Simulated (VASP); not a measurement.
# CaAu5 (F-43m) in VASP: a series of runs, part 2 of 2

VASP 6.6.1. The steps go on from the part before.

**3. Relaxation of cell and atoms, PBEsol, target pressure 50 GPa, at which the enthalpy is minimised**

This run uses another cell than the first one, of 15.40 Å³/atom.

The input, INCAR:

```
PREC     = Accurate       # precision mode
ENCUT    = 500            # plane-wave cutoff, eV
EDIFF    = 1E-7           # SCF threshold, eV
ISMEAR   = 0              # smearing method
SIGMA    = 0.1            # smearing width, eV
LREAL    = F              # projectors in reciprocal space
LASPH    = T              # aspherical terms in the spheres
NELM     = 120            # most SCF steps
ALGO     = Normal         # electronic algorithm
ISIF     = 3              # what is computed and relaxed
LWAVE    = F              # write WAVECAR
LCHARG   = F              # write CHGCAR
GGA      = PS             # functional
IBRION   = 2              # ionic algorithm
NSW      = 70             # ionic steps
EDIFFG   = -0.008         # ionic threshold
PSTRESS  = 500.0        
GGA_COMPAT= F            
NELMIN   = 4
```

The input, KPOINTS:

```
Automatic mesh
0
Gamma
  8 8 8
```

The input, POSCAR:

```
CaAu5
1.0
    0.0000000000      3.5881100818      3.5881100818
    3.5881100818      0.0000000000      3.5881100818
    3.5881100818      3.5881100818      0.0000000000
Ca Au
1 5
Direct
    0.0000000000      0.0000000000      0.0000000000
    0.7500000000      0.7500000000      0.7500000000
    0.3752410445      0.8742768664      0.3752410445
    0.3752410445      0.3752410445      0.8742768664
    0.3752410445      0.3752410445      0.3752410445
    0.8742768664      0.3752410445      0.3752410445
```

Potentials or basis: VASP PAW PBE potentials, release 64 (Ca_sv, Au).

On the command line:

```console
$ cat potpaw_PBE.64/Ca_sv/POTCAR potpaw_PBE.64/Au/POTCAR > POTCAR
$ mpirun -np 1 vasp_std > vasp.out
```

OUTCAR:

```text
PREC = Accurate
   ENCUT = 500
   EDIFF = 1E-7
   ISMEAR = 0
   LREAL = F
   LASPH = T
   NELM = 120
   ISIF = 3
   GGA = PS
   IBRION = 2
   NSW = 70
   EDIFFG = -0.008
   PSTRESS = 500.0
   NELMIN = 4

 ion  position               nearest neighbor table
   1  0.000  0.000  0.000-   3 2.98   4 2.98   6 2.98   5 2.98   5 2.98   5 2.98   4 2.98   3 2.98
                             6 2.98   3 2.98   4 2.98   6 2.98   2 3.11   2 3.11   2 3.11   2 3.11
   2  0.750  0.750  0.750-   3 2.97   4 2.97   4 2.97   6 2.97   3 2.97   6 2.97   5 2.97   5 2.97
                             5 2.97   3 2.97   4 2.97   6 2.97   1 3.11   1 3.11   1 3.11   1 3.11
   3  0.375  0.874  0.375-   4 2.53   5 2.53   6 2.53   4 2.54   5 2.54   6 2.54   2 2.97   2 2.97
                             2 2.97   1 2.98   1 2.98   1 2.98
   4  0.375  0.375  0.874-   3 2.53   5 2.53   6 2.53   5 2.54   3 2.54   6 2.54   2 2.97   2 2.97
                             2 2.97   1 2.98   1 2.98   1 2.98
   5  0.375  0.375  0.375-   3 2.53   4 2.53   6 2.53   4 2.54   3 2.54   6 2.54   2 2.97   2 2.97
                             2 2.97   1 2.98   1 2.98   1 2.98
   6  0.874  0.375  0.375-   3 2.53   4 2.53   5 2.53   5 2.54   4 2.54   3 2.54   2 2.97   2 2.97
                             2 2.97   1 2.98   1 2.98   1 2.98

  LATTYP: Found a face centered cubic cell.
 ALAT       =     7.1762201636

  Lattice vectors:

[... 194 lines left out ...]
  --------------------------------------------------------------------------------------
  -------------------------------------------------------------------------------------
  Total       27.9961518     27.9961518     27.9961518      0.0000000      0.0000000      0.0000000
  in kB      485.4915228    485.4915228    485.4915228      0.0000000      0.0000000      0.0000000
  external PRESSURE =     -14.5084772 kB  Pullay stress =     500.0000000 kB
[... 113 lines left out ...]
--------------------------------------- Ionic step        4  -------------------------------------------

 number of electron      65.0000006 magnetization

 Free energy of the ion-electron system (eV)
  ---------------------------------------------------
  ext. energy  EPLUGINS =         0.00000000
  ---------------------------------------------------
  free energy    TOTEN  =       -21.33637615 eV

  energy without entropy =      -21.32689565  energy(sigma->0) =      -21.33163590

 E-fermi :  11.1765     XC(G=0): -13.1721

 val. band max:       11.1743409819   @ k =   0.1250   0.1250   0.0000
 cond. band min:      11.2545405539   @ k =   0.5000   0.3750   0.0000
 fundamental gap:      0.0801995720
 Fermi energy:        11.1764777891

 k-point     1 :       0.0000    0.0000    0.0000
  band No.  band energies     occupation
      1     -29.1499      2.00000
      2     -10.4133      2.00000
      3     -10.4133      2.00000
      4     -10.4133      2.00000
      5      -0.9446      2.00000
      6       1.5675      2.00000
[... 997 lines left out ...]
     38      15.0259      0.00000
     39      15.1707      0.00000

 [... further k-points ...]

------------------------ aborting loop because EDIFF is reached ----------------------------------------

  FORCE on cell =-STRESS in cart. coord.  units (eV):
  Direction    XX          YY          ZZ          XY          YZ          ZX
  --------------------------------------------------------------------------------------
  -------------------------------------------------------------------------------------
  Total       28.7302047     28.7302047     28.7302047     -0.0000000      0.0000000      0.0000000
  in kB      500.2897379    500.2897379    500.2897379     -0.0000000      0.0000000      0.0000000
  external PRESSURE =       0.2897379 kB  Pullay stress =     500.0000000 kB
[... 25 lines left out ...]
  energy  without entropy=      -21.3268956534  energy(sigma->0) =      -21.33163590

  enthalpy is  TOTEN    =         7.3771897488 eV   P V=       28.7135659023

 reached required accuracy - stopping structural energy minimisation
```

Run time: 9 min. Hardware: 1 thread of Oxide Virtual Turin-like, shared host; peak memory 0.25 GiB.

Results:

* Free energy: -21.3364 eV
* Relaxed volume: 15.33 Å³/atom
* Relaxed cell: a = 5.067 Å, b = 5.067 Å, c = 5.067 Å, α = 60.00°, β = 60.00°, γ = 60.00°
* Space group after relaxing (to 0.1 Å): F-43m (No. 216)
* Energy change on relaxing (the run minimises the enthalpy): +19.6 meV/atom
* Ionic steps: 4
* Pressure after relaxing: 50.0 GPa
* Largest force after relaxing: 0.008 eV/Å
* Band gap on the k mesh: zero (an odd number of electrons rules out a gap without spin polarisation)

Forces on the atoms (eV/Å):
```
Ca   0.000  0.000  0.000
Au   0.000  0.000  0.000
Au   0.004 -0.004  0.004
Au   0.004  0.004 -0.004
Au  -0.004 -0.004 -0.004
Au  -0.004  0.004  0.004
```

Step by step:
| step | energy change (eV) | largest force (eV/Å) | pressure (GPa) | volume (Å³) |
| --- | --- | --- | --- | --- |
| 1 | 0.0000 | 0.0466 | 48.55 | 92.39 |
| 2 | 0.6041 | 0.1594 | 56.03 | 90.54 |
| 3 | 0.1151 | 0.0085 | 50.00 | 92.02 |
| 4 | 0.1175 | 0.0077 | 50.03 | 92.01 |

Final structure:
```
Ca Au
1.0
     0.00000    3.58316    3.58316
     3.58316    0.00000    3.58316
     3.58316    3.58316    0.00000
Ca Au
1 5
Direct
  0.00000 0.00000 0.00000
  0.75000 0.75000 0.75000
  0.37520 0.87439 0.37520
  0.37520 0.37520 0.87439
  0.37520 0.37520 0.37520
  0.87439 0.37520 0.37520
```

Caveat: the cell is relaxed towards a set pressure, so the run minimises the enthalpy, not the energy; the PAW data sets were made with another functional, which shifts forces and pressure a little; spin-orbit coupling is left out, which moves the levels of the heavy elements.

**4. Relaxation of cell and atoms, PBEsol, target pressure 25 GPa, at which the enthalpy is minimised**

This run uses another cell than the first one, of 16.55 Å³/atom.

The input, INCAR:

```
PREC     = Accurate       # precision mode
ENCUT    = 500            # plane-wave cutoff, eV
EDIFF    = 1E-7           # SCF threshold, eV
ISMEAR   = 0              # smearing method
SIGMA    = 0.1            # smearing width, eV
LREAL    = False          # projectors in reciprocal space
LASPH    = True           # aspherical terms in the spheres
NELM     = 120            # most SCF steps
ALGO     = Normal         # electronic algorithm
ISIF     = 3              # what is computed and relaxed
LWAVE    = False          # write WAVECAR
LCHARG   = False          # write CHGCAR
GGA      = PS             # functional
IBRION   = 2              # ionic algorithm
NSW      = 70             # ionic steps
EDIFFG   = -0.008         # ionic threshold
PSTRESS  = 250.0        
GGA_COMPAT= False        
NELMIN   = 4
```

The input, KPOINTS:

```
regular mesh
0
Gamma
  8 8 8
```

The input, POSCAR:

```
CaAu5
1.0
    0.0000000000      3.6753712480      3.6753712480
    3.6753712480      0.0000000000      3.6753712480
    3.6753712480      3.6753712480      0.0000000000
Ca Au
1 5
Direct
    0.0000000000      0.0000000000      0.0000000000
    0.7500000000      0.7500000000      0.7500000000
    0.3752715019      0.8741854942      0.3752715019
    0.3752715019      0.3752715019      0.8741854942
    0.3752715019      0.3752715019      0.3752715019
    0.8741854942      0.3752715019      0.3752715019
```

Potentials or basis: VASP PAW PBE potentials, release 64 (Ca_sv, Au).

On the command line:

```console
$ cat potpaw_PBE.64/Ca_sv/POTCAR potpaw_PBE.64/Au/POTCAR > POTCAR
$ mpirun -np 1 vasp_std > vasp.out
```

OUTCAR:

```text
PREC = Accurate
   ENCUT = 500
   EDIFF = 1E-7
   ISMEAR = 0
   LREAL = False
   LASPH = True
   NELM = 120
   ISIF = 3
   GGA = PS
   IBRION = 2
   NSW = 70
   EDIFFG = -0.008
   PSTRESS = 250.0
   NELMIN = 4

 ion  position               nearest neighbor table
   1  0.000  0.000  0.000-   3 3.05   4 3.05   6 3.05   5 3.05   5 3.05   5 3.05   4 3.05   4 3.05
                             6 3.05   3 3.05   3 3.05   6 3.05   2 3.18   2 3.18   2 3.18   2 3.18
   2  0.750  0.750  0.750-   3 3.05   4 3.05   4 3.05   6 3.05   3 3.05   6 3.05   5 3.05   5 3.05
                             5 3.05   3 3.05   4 3.05   6 3.05   1 3.18   1 3.18   1 3.18   1 3.18
   3  0.375  0.874  0.375-   4 2.59   5 2.59   6 2.59   4 2.60   5 2.60   6 2.60   2 3.05   2 3.05
                             2 3.05   1 3.05   1 3.05   1 3.05
   4  0.375  0.375  0.874-   3 2.59   5 2.59   6 2.59   5 2.60   3 2.60   6 2.60   2 3.05   2 3.05
                             2 3.05   1 3.05   1 3.05   1 3.05
   5  0.375  0.375  0.375-   3 2.59   4 2.59   6 2.59   4 2.60   3 2.60   6 2.60   2 3.05   2 3.05
                             2 3.05   1 3.05   1 3.05   1 3.05
   6  0.874  0.375  0.375-   3 2.59   4 2.59   5 2.59   5 2.60   4 2.60   3 2.60   2 3.05   2 3.05
                             2 3.05   1 3.05   1 3.05   1 3.05

  LATTYP: Found a face centered cubic cell.
 ALAT       =     7.3507424960

  Lattice vectors:

[... 195 lines left out ...]
  -------------------------------------------------------------------------------------
  Total       16.5752848     16.5752848     16.5752848      0.0000000      0.0000000      0.0000000
  in kB      267.4471326    267.4471326    267.4471326      0.0000000      0.0000000      0.0000000
  external PRESSURE =      17.4471326 kB  Pullay stress =     250.0000000 kB
[... 71 lines left out ...]
--------------------------------------- Ionic step        3  -------------------------------------------

 number of electron      64.9999996 magnetization

 Free energy of the ion-electron system (eV)
  ---------------------------------------------------
  ext. energy  EPLUGINS =         0.00000000
  ---------------------------------------------------
  free energy    TOTEN  =       -23.16310209 eV

  energy without entropy =      -23.15171406  energy(sigma->0) =      -23.15740808

 E-fermi :   9.8282     XC(G=0): -12.6838

 val. band max:        9.8203882650   @ k =   0.5000   0.3750   0.0000
 cond. band min:       9.8398422827   @ k =   0.1250   0.0000   0.0000
 fundamental gap:      0.0194540178
 Fermi energy:         9.8282081165

 k-point     1 :       0.0000    0.0000    0.0000
  band No.  band energies     occupation
      1     -30.6775      2.00000
      2     -11.8753      2.00000
      3     -11.8753      2.00000
      4     -11.8753      2.00000
      5      -1.3192      2.00000
      6       1.0683      2.00000
[... 997 lines left out ...]
     38      13.5034      0.00000
     39      13.6206      0.00000

 [... further k-points ...]

------------------------ aborting loop because EDIFF is reached ----------------------------------------

  FORCE on cell =-STRESS in cart. coord.  units (eV):
  Direction    XX          YY          ZZ          XY          YZ          ZX
  --------------------------------------------------------------------------------------
  -------------------------------------------------------------------------------------
  Total       15.5962685     15.5962685     15.5962685     -0.0000000     -0.0000000     -0.0000000
  in kB      249.8998914    249.8998914    249.8998914     -0.0000000     -0.0000000     -0.0000000
  external PRESSURE =      -0.1001086 kB  Pullay stress =     250.0000000 kB
[... 25 lines left out ...]
  energy  without entropy=      -23.1517140628  energy(sigma->0) =      -23.15740808

  enthalpy is  TOTEN    =        -7.5605857985 eV   P V=       15.6025162918

 reached required accuracy - stopping structural energy minimisation
```

OSZICAR:

```text
N       E                     dE             d eps       ncg     rms          rms(c)
DAV:   1     0.490065226992E+03    0.49007E+03   -0.32721E+04  2262   0.160E+03
DAV:   2    -0.720945401215E+01   -0.49727E+03   -0.47373E+03  2444   0.388E+02
DAV:   3    -0.261036065454E+02   -0.18894E+02   -0.18466E+02  2838   0.719E+01
[... 31 lines left out ...]
DAV:   6    -0.231631045632E+02   -0.14337E-03   -0.40488E-04  2615   0.130E-01    0.221E-02
DAV:   7    -0.231631005323E+02    0.40309E-05   -0.38615E-05  2757   0.427E-02    0.542E-03
DAV:   8    -0.231631015973E+02   -0.10650E-05   -0.50117E-06  3168   0.978E-03    0.330E-03
DAV:   9    -0.231631021428E+02   -0.54545E-06   -0.22950E-07  2020   0.313E-03    0.530E-04
DAV:  10    -0.231631020903E+02    0.52520E-07   -0.16656E-08  1285   0.784E-04
   3 F= -.75605858E+01 E0= -.75548918E+01  d E =-.375513E-02
```

CONTCAR:

```text
CaAu5
   1.00000000000000
     0.0000000000000000    3.6839331517090868    3.6839331517090868
     3.6839331517090868    0.0000000000000000    3.6839331517090868
     3.6839331517090868    3.6839331517090868    0.0000000000000000
  Ca              Au
     1     5
Direct
     0.0000000000000000    0.0000000000000000    0.0000000000000000
     0.7500000000000000    0.7500000000000000    0.7500000000000000
     0.3752406678180193    0.8742779964459473    0.3752406678180193
     0.3752406678180193    0.3752406678180193    0.8742779964459473
     0.3752406678180193    0.3752406678180193    0.3752406678180193
     0.8742779964459473    0.3752406678180193    0.3752406678180193

  0.00000000E+00  0.00000000E+00  0.00000000E+00
  0.00000000E+00  0.00000000E+00  0.00000000E+00
  0.00000000E+00  0.00000000E+00  0.00000000E+00
  0.00000000E+00  0.00000000E+00  0.00000000E+00
  0.00000000E+00  0.00000000E+00  0.00000000E+00
  0.00000000E+00  0.00000000E+00  0.00000000E+00
```

Wall time 6.3 min (1 thread of Oxide Virtual Turin-like, shared host); peak memory 0.27 GiB.

What came out:

* Free energy: -23.1631 eV
* Relaxed volume: 16.67 Å³/atom
* Relaxed cell: a = 5.210 Å, b = 5.210 Å, c = 5.210 Å, α = 60.00°, β = 60.00°, γ = 60.00°
* Space group after relaxing (to 0.1 Å): F-43m (No. 216)
* Energy change on relaxing (the run minimises the enthalpy): -18.7 meV/atom
* Ionic steps: 3
* Pressure after relaxing: 25.0 GPa
* Band gap on the k mesh: zero (an odd number of electrons rules out a gap without spin polarisation)

The path:
| step | energy change (eV) | largest force (eV/Å) | pressure (GPa) | volume (Å³) |
| --- | --- | --- | --- | --- |
| 1 | 0.0000 | 0.0297 | 26.74 | 99.30 |
| 2 | -0.3837 | 0.0752 | 20.49 | 101.91 |
| 3 | -0.1123 | 0.0011 | 24.99 | 99.99 |

Final structure:
```
CELL_PARAMETERS angstrom
0.00000 3.68393 3.68393
3.68393 0.00000 3.68393
3.68393 3.68393 0.00000
ATOMIC_POSITIONS crystal
Ca 0.00000 0.00000 0.00000
Au 0.75000 0.75000 0.75000
Au 0.37524 0.87428 0.37524
Au 0.37524 0.37524 0.87428
Au 0.37524 0.37524 0.37524
Au 0.87428 0.37524 0.37524
```

Caveat: the cell is relaxed towards a set pressure, so the run minimises the enthalpy, not the energy; the PAW data sets were made with another functional, which shifts forces and pressure a little; spin-orbit coupling is left out, which moves the levels of the heavy elements. Zero-point motion and thermal expansion aren't in these numbers.

**5. Summary**

| task | cell | k mesh | gap on the mesh (eV) | pressure (GPa) |
| --- | --- | --- | --- | --- |
| single point | a = 4.916 Å, angles 60.0°, 6 atoms, atomic positions A | 10 × 10 × 10 | none | 90.1 |
| relaxation of cell and atoms | relaxed to 50 GPa from a = 5.074 Å, angles 60.0°, 6 atoms, atomic positions B | 8 × 8 × 8 | none | 50.0 |
| relaxation of cell and atoms | relaxed to 25 GPa from a = 5.198 Å, angles 60.0°, 6 atoms, atomic positions B | 8 × 8 × 8 | none | 25.0 |

Alike in all rows: level PBEsol; potentials or basis VASP PAW PBE potentials, release 64 (Ca_sv, Au); no spin polarisation; cutoff (eV) 500; smearing gaussian 0.1 eV.

Caveats: the PAW data sets were made with another functional, which shifts forces and pressure a little; spin-orbit coupling is left out, which moves the levels of the heavy elements; the cell is relaxed towards a set pressure, so the run minimises the enthalpy, not the energy (at least some runs); the cell stands under pressure (at least some runs).

Total energies depend on the potentials used, so only differences within one code and one set of settings carry meaning.

The gap in the log of VASP goes by the Fermi energy; the results here count the filled bands.